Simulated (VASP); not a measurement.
# CdAu (P-6m2) in VASP: a series of runs

Aim: see how the results for CdAu move with the level of theory and the settings. Levels: LDA, BLYP. Tasks: single point.

Program: VASP 6.6.1. These are calculated values, not measurements. Logs are shortened: lines on timing, memory, paths and dates and some standing lists are left out, and cuts for length are marked.

### 1 The crystal as given

The structure is hexagonal, space group P-6m2 (No. 187). The conventional cell has a = 3.090 Å, b = 3.090 Å, c = 4.601 Å, α = 90.00°, β = 90.00°, γ = 120.00°. Cd (site symmetry -6m2) is surrounded by 6 Au at 2.91 Å and 6 Cd at 3.09 Å. Au (site symmetry -6m2) is surrounded by 6 Cd at 2.91 Å and 6 Au at 3.09 Å.

The cell comes from a database or a generator and needn't be the stable form of this composition.

### 2 Single point, LDA

INCAR

```
SYSTEM = CdAu
ALGO = Fast
EDIFF = 1E-7
ENCUT = 520
GGA = CA
ISIF = 2
ISMEAR = 1
LASPH = .True.
LCHARG = .False.
LREAL = .False.
LWAVE = .False.
NBANDS = 18
NELM = 100
PREC = Accurate
SIGMA = 0.1
```

KPOINTS

```
k-points
0
Gamma
  7 7 4
  0 0 0
```

POSCAR

```
CdAu
1.0
    3.0903320000      0.0000000000      0.0000000000
   -1.5451660000      2.6763060000      0.0000000000
    0.0000000000      0.0000000000      4.6012820000
Cd Au
1 1
Direct
    0.0000000000      0.0000000000      0.0000000000
    0.3333333333      0.6666666667      0.5000000000
```

Potentials or basis: VASP PAW LDA potentials, release 64 (Cd, Au).

On the command line:

```bash
cat potpaw_LDA.64/Cd/POTCAR potpaw_LDA.64/Au/POTCAR > POTCAR
mpirun -np 1 vasp_std > vasp.out
```

OUTCAR:

```text
SYSTEM = CdAu
   EDIFF = 1E-7
   ENCUT = 520
   GGA = CA
   ISIF = 2
   ISMEAR = 1
   LASPH = .True.
   LREAL = .False.
   NELM = 100
   PREC = Accurate

 ion  position               nearest neighbor table
   1  0.000  0.000  0.000-   2 2.91   2 2.91   2 2.91   2 2.91   2 2.91   2 2.91
   2  0.333  0.667  0.500-   1 2.91   1 2.91   1 2.91   1 2.91   1 2.91   1 2.91

  LATTYP: Found a hexagonal cell.
 ALAT       =     3.0903320000
 C/A-ratio  =     1.4889280504

  Lattice vectors:

 A1 = (   3.0903320000,   0.0000000000,   0.0000000000)
 A2 = (  -1.5451660000,   2.6763060000,   0.0000000000)
 A3 = (   0.0000000000,   0.0000000000,   4.6012820000)

Analysis of symmetry for initial positions (statically):
=====================================================================
 Subroutine PRICEL returns:
 Original cell was already a primitive cell.

 Routine SETGRP: Setting up the symmetry group for a
 hexagonal supercell.

 Subroutine GETGRP returns: Found 12 space group operations
 (whereof 12 operations were pure point group operations)
 out of a pool of 24 trial point group operations.

The static configuration has the point symmetry D_3h.

Analysis of symmetry for dynamics (positions and initial velocities):
=====================================================================
 Subroutine PRICEL returns:
 Original cell was already a primitive cell.

 Routine SETGRP: Setting up the symmetry group for a
 hexagonal supercell.

 Subroutine GETGRP returns: Found 12 space group operations
 (whereof 12 operations were pure point group operations)
 out of a pool of 24 trial point group operations.

The dynamic configuration has the point symmetry D_3h.

 Subroutine INISYM returns: Found 12 space group operations
 (whereof 12 operations are pure point group operations),
 and found     1 'primitive' translations

----------------------------------------------------------------------------------------

                                     Primitive cell

  volume of cell :      38.0557

  direct lattice vectors                    reciprocal lattice vectors
     3.090332000  0.000000000  0.000000000     0.323589828  0.186824676  0.000000000
    -1.545166000  2.676306000  0.000000000     0.000000000  0.373649351  0.000000000
     0.000000000  0.000000000  4.601282000     0.000000000  0.000000000  0.217330735

  length of vectors
     3.090332000  3.090331984  4.601282000     0.373649349  0.373649351  0.217330735

  position of ions in fractional coordinates (direct lattice)
     0.000000000  0.000000000  0.000000000
     0.333333333  0.666666667  0.500000000

  ion indices of the primitive-cell ions
   primitive index   ion index
                 1           1
                 2           2

----------------------------------------------------------------------------------------

 KPOINTS: k-points

Automatic generation of k-mesh.
 Grid dimensions read from file:
 generate k-points for:    7    7    4

 Generating k-lattice:

  Cartesian coordinates                     Fractional coordinates (reciprocal lattice)
     0.046227118  0.026689239  0.000000000     0.142857143  0.000000000  0.000000000
     0.000000000  0.053378479  0.000000000     0.000000000  0.142857143  0.000000000
     0.000000000  0.000000000  0.054332684     0.000000000  0.000000000  0.250000000

  Length of vectors
     0.053378478  0.053378479  0.054332684

  Shift w.r.t. Gamma in fractional coordinates (k-lattice)
     0.000000000  0.000000000  0.000000000

 Subroutine IBZKPT returns following result:
 ===========================================

 Found     24 irreducible k-points:

 Following reciprocal coordinates:
            Coordinates               Weight
  0.000000  0.000000  0.000000      1.000000
  0.142857  0.000000  0.000000      6.000000
  0.285714  0.000000  0.000000      6.000000
  0.428571 -0.000000  0.000000      6.000000
  0.142857  0.142857  0.000000      6.000000
  0.285714  0.142857  0.000000     12.000000
[... 16 lines left out ...]
  0.428571  0.142857  0.500000      6.000000
  0.285714  0.285714  0.500000      6.000000
   k-points           NKPTS =     24   k-points in BZ     NKDIM =     24   number of bands    NBANDS=     18
   number of dos      NEDOS =    301   number of ions     NIONS =      2
   total plane-waves  NPLWV =  20736
   dimension x,y,z NGX =    24 NGY =   24 NGZ =   36
   dimension x,y,z NGXF=    48 NGYF=   48 NGZF=   72
   ions per type =               1   1
   NGX,Y,Z   is equivalent  to a cutoff of  12.91, 12.91, 13.01 a.u.
   NGXF,Y,Z  is equivalent  to a cutoff of  25.82, 25.82, 26.01 a.u.
 SYSTEM =  CdAu
   PREC   = accura    normal or accurate (medium, high low for compatibility)
   ISTART =      0    job   : 0-new  1-cont  2-samecut
   ICHARG =      2    charge: 1-file 2-atom 10-const
   ISPIN  =      1    spin polarized calculation?
   LNONCOLLINEAR =      F non collinear calculations
   LSORBIT =      F    spin-orbit coupling
   LASPH  =      T    aspherical Exc in radial PAW
   ENCUT  =  520.0 eV  38.22 Ry    6.18 a.u.   5.75  5.75  8.56*2*pi/ulx,y,z
   NELM   =    100;   NELMIN=  2; NELMDL= -5     # of ELM steps
   EDIFF  = 0.1E-06   stopping-criterion for ELM
   LREAL  =      F    real-space projection
   EDIFFG = 0.1E-05   stopping-criterion for IOM
   NSW    =      0    number of steps for IOM
   IBRION =     -1    ionic relax: 0-MD 1-quasi-New 2-CG
   NFREE  =      0    steps in history (QN), initial steepest desc. (CG)
   ISIF   =      2    stress and relaxation
   ISYM   =      2    0-nonsym 1-usesym 2-fastsym
   POTIM  = 0.5000    time-step for ionic-motion
   TEBEG  =    0.0;   TEEND  =   0.0 temperature during run
   PSTRESS=    0.0 pullay stress
   NELECT =      23.0000    total number of electrons
   NUPDOWN=      -1.0000    fix difference up-down
   EMIN   =  10.00;   EMAX   =-10.00  energy-range for DOS
   EFERMI =   0.00;   METHOD = LEGACY
   ISMEAR =     1;   SIGMA  =   0.10  broadening in eV -4-tet -1-fermi 0-gaus
   EFERMI_NEDOS =   21; number of points for ismear=-14 and -15
   IALGO  =     68    algorithm
   IMIX   =      4    mixing-type and parameters
     AMIX     =   0.40;   BMIX     =  1.00
     AMIX_MAG =   1.60;   BMIX_MAG =  1.00
  volume/ion in A,a.u.               =      19.03       128.41
  Fermi-wavevector in a.u.,A,eV,Ry     =   1.384132  2.615630 26.066334  1.915822
  Thomas-Fermi vector in A             =   2.508665
   LORBIT       =      0    0 simple, 1 ext, 2 COOP (PROOUT), +10 PAW based schemes
   GGA     = CA    functional components
   LHFCALC =     F    Hartree Fock is set to
   AEXX    =    0.0000 exact exchange contribution
   IVDW    =     0    specifies the selected vdW correction
   LEPSILON=     F    determine dielectric tensor
   LRPA    =     F    only Hartree local field effects (RPA)
 non-spin polarized calculation
 RMM-DIIS sequential band-by-band and
 Methfessel and Paxton  Order N= 1 SIGMA  =   0.10
  energy-cutoff  :      520.00
  volume of cell :       38.06
 maximum number of plane-waves:      1037
 NGX is ok and might be reduce to    24
   NGX = 11   NGY = 11   NGZ = 17

 number of electron      23.0000000 magnetization

 Free energy of the ion-electron system (eV)
  ---------------------------------------------------
  ext. energy  EPLUGINS =         0.00000000
  ---------------------------------------------------
  free energy    TOTEN  =        -6.15901457 eV

  energy without entropy =       -6.15858850  energy(sigma->0) =       -6.15887255

 E-fermi :   5.7588     XC(G=0): -12.2023

 val. band max:        5.7370828751   @ k =   0.1429   0.0000   0.0000
 cond. band min:       5.9576893690   @ k =   0.4286  -0.0000   0.2500
 fundamental gap:      0.2206064939
 Fermi energy:         5.7587540366

 k-point     1 :       0.0000    0.0000    0.0000
  band No.  band energies     occupation
      1      -3.7825      2.00000
      2      -3.7516      2.00000
      3      -3.2933      2.00000
      4      -3.2933      2.00000
      5      -2.8399      2.00000
      6      -2.8399      2.00000
[... 10 lines left out ...]
     17      21.3945      0.00000
     18      21.9774      0.00000

 k-point     2 :       0.1429    0.0000    0.0000
  band No.  band energies     occupation
      1      -3.6564      2.00000
      2      -3.4632      2.00000
      3      -3.1521      2.00000
      4      -3.1436      2.00000
      5      -2.9841      2.00000
      6      -2.8838      2.00000
[... 10 lines left out ...]
     17      21.6610      0.00000
     18      22.0369      0.00000

 k-point     3 :       0.2857    0.0000    0.0000
  band No.  band energies     occupation
      1      -3.7345      2.00000
      2      -3.3078      2.00000
      3      -3.2970      2.00000
      4      -2.9812      2.00000
      5      -2.7895      2.00000
      6      -1.7365      2.00000
[... 10 lines left out ...]
     17      18.3712      0.00000
     18      19.1637      0.00000

 k-point     4 :       0.4286   -0.0000    0.0000
  band No.  band energies     occupation
      1      -3.9157      2.00000
      2      -3.5359      2.00000
      3      -3.1219      2.00000
      4      -3.0580      2.00000
      5      -2.4851      2.00000
      6      -0.3139      2.00000
[... 375 lines left out ...]
      4      -3.0141      2.00000
      5      -2.7364      2.00000
      6      -0.0125      2.00000
[... 10 lines left out ...]
     17      18.4144      0.00000
     18      18.7505      0.00000

 k-point    23 :       0.4286    0.1429    0.5000
  band No.  band energies     occupation
      1      -3.7080      2.00000
      2      -3.6781      2.00000
      3      -3.0593      2.00000
      4      -3.0387      2.00000
      5      -2.6261      2.00000
      6       0.2257      2.00000
[... 10 lines left out ...]
     17      19.0105      0.00000
     18      19.6936      0.00000

 k-point    24 :       0.2857    0.2857    0.5000
  band No.  band energies     occupation
      1      -3.5810      2.00000
      2      -3.3362      2.00000
      3      -3.2263      2.00000
      4      -3.0972      2.00000
      5      -2.9077      2.00000
      6       0.4709      2.00000
[... 10 lines left out ...]
     17      19.6938      0.00000
     18      20.5280      0.00000

------------------------ aborting loop because EDIFF is reached ----------------------------------------

  FORCE on cell =-STRESS in cart. coord.  units (eV):
  Direction    XX          YY          ZZ          XY          YZ          ZX
  --------------------------------------------------------------------------------------
  -------------------------------------------------------------------------------------
  Total       -1.3465210     -1.3465209     -2.0992974      0.0000000      0.0000000      0.0000000
  in kB      -56.6896716    -56.6896708    -88.3821983      0.0000000      0.0000000      0.0000000
  external PRESSURE =     -67.2538469 kB  Pullay stress =       0.0000000 kB

 VOLUME and BASIS-vectors are now :
 -----------------------------------------------------------------------------
  energy-cutoff  :      520.00
  volume of cell :       38.06
      direct lattice vectors                 reciprocal lattice vectors
     3.090332000  0.000000000  0.000000000     0.323589828  0.186824676  0.000000000
    -1.545166000  2.676306000  0.000000000     0.000000000  0.373649351  0.000000000
     0.000000000  0.000000000  4.601282000     0.000000000  0.000000000  0.217330735

 POSITION                                       TOTAL-FORCE (eV/Angst)
 -----------------------------------------------------------------------------------
      0.00000      0.00000      0.00000        -0.000000     -0.000000      0.000000
     -0.00000      1.78420      2.30064         0.000000      0.000000      0.000000
 -----------------------------------------------------------------------------------
    total drift:                                0.000000     -0.000000     -0.000000

  FREE ENERGIE OF THE ION-ELECTRON SYSTEM (eV)
  ---------------------------------------------------
  free  energy   TOTEN  =        -6.1590145728 eV

  energy  without entropy=       -6.1585885021  energy(sigma->0) =       -6.15887255
```

Wall time 5.5 s (1 thread of Intel Xeon 6975P-C (Granite Rapids), shared host); peak memory 0.14 GiB.

Results:

```
Free energy            : -6.1590 eV
Pressure               : -6.7 GPa
Band gap on the k mesh : none (metal or under the smearing width)
```

### 3 Single point, BLYP

INCAR

```
SYSTEM = CdAu
PREC = Accurate
ENCUT = 520
EDIFF = 1E-7
ISMEAR = 1
SIGMA = 0.1
LREAL = .False.
LASPH = .True.
NELM = 100
ALGO = Normal
ISIF = 2
LWAVE = .False.
LCHARG = .True.
GGA = B5
ALDAX = 1.0
AGGAX = 1.0
AGGAC = 1.0
ALDAC = 0.0
LELF = .True.
LVHAR = .True.
NBANDS = 18
```

KPOINTS

```
regular mesh
0
Gamma
  7 7 4
  0 0 0
```

POSCAR is that of step 2.

Potentials or basis: VASP PAW PBE potentials, release 64 (Cd, Au).

On the command line:

```bash
cat potpaw_PBE.64/Cd/POTCAR potpaw_PBE.64/Au/POTCAR > POTCAR
mpirun -np 1 vasp_std > vasp.out
```

Wall time 12 s (1 thread of Intel Xeon 6975P-C (Granite Rapids), shared host); peak memory 0.16 GiB.

The run converged. Its results:

- Free energy: -2.6445 eV
- Pressure: 11.0 GPa
- Band gap on the k mesh: none (metal or under the smearing width)

Stress tensor (GPa, compression positive):
```
11.74  0.00  0.00
 0.00 11.74  0.00
 0.00  0.00  9.49
```

Levels at points of the mesh, in eV from the Fermi level:
```csv
k point,band 10,band 11,band 12,band 13,band 14,band 15
"(0.00, 0.00, 0.00)",-3.71,-3.71,-1.20,1.68,13.38,13.38
"(0.00, 0.00, 0.50)",-4.53,-3.74,-3.74,10.02,10.96,13.52
```

Caveat: the PAW data sets were made with another functional, which shifts forces and pressure a little.
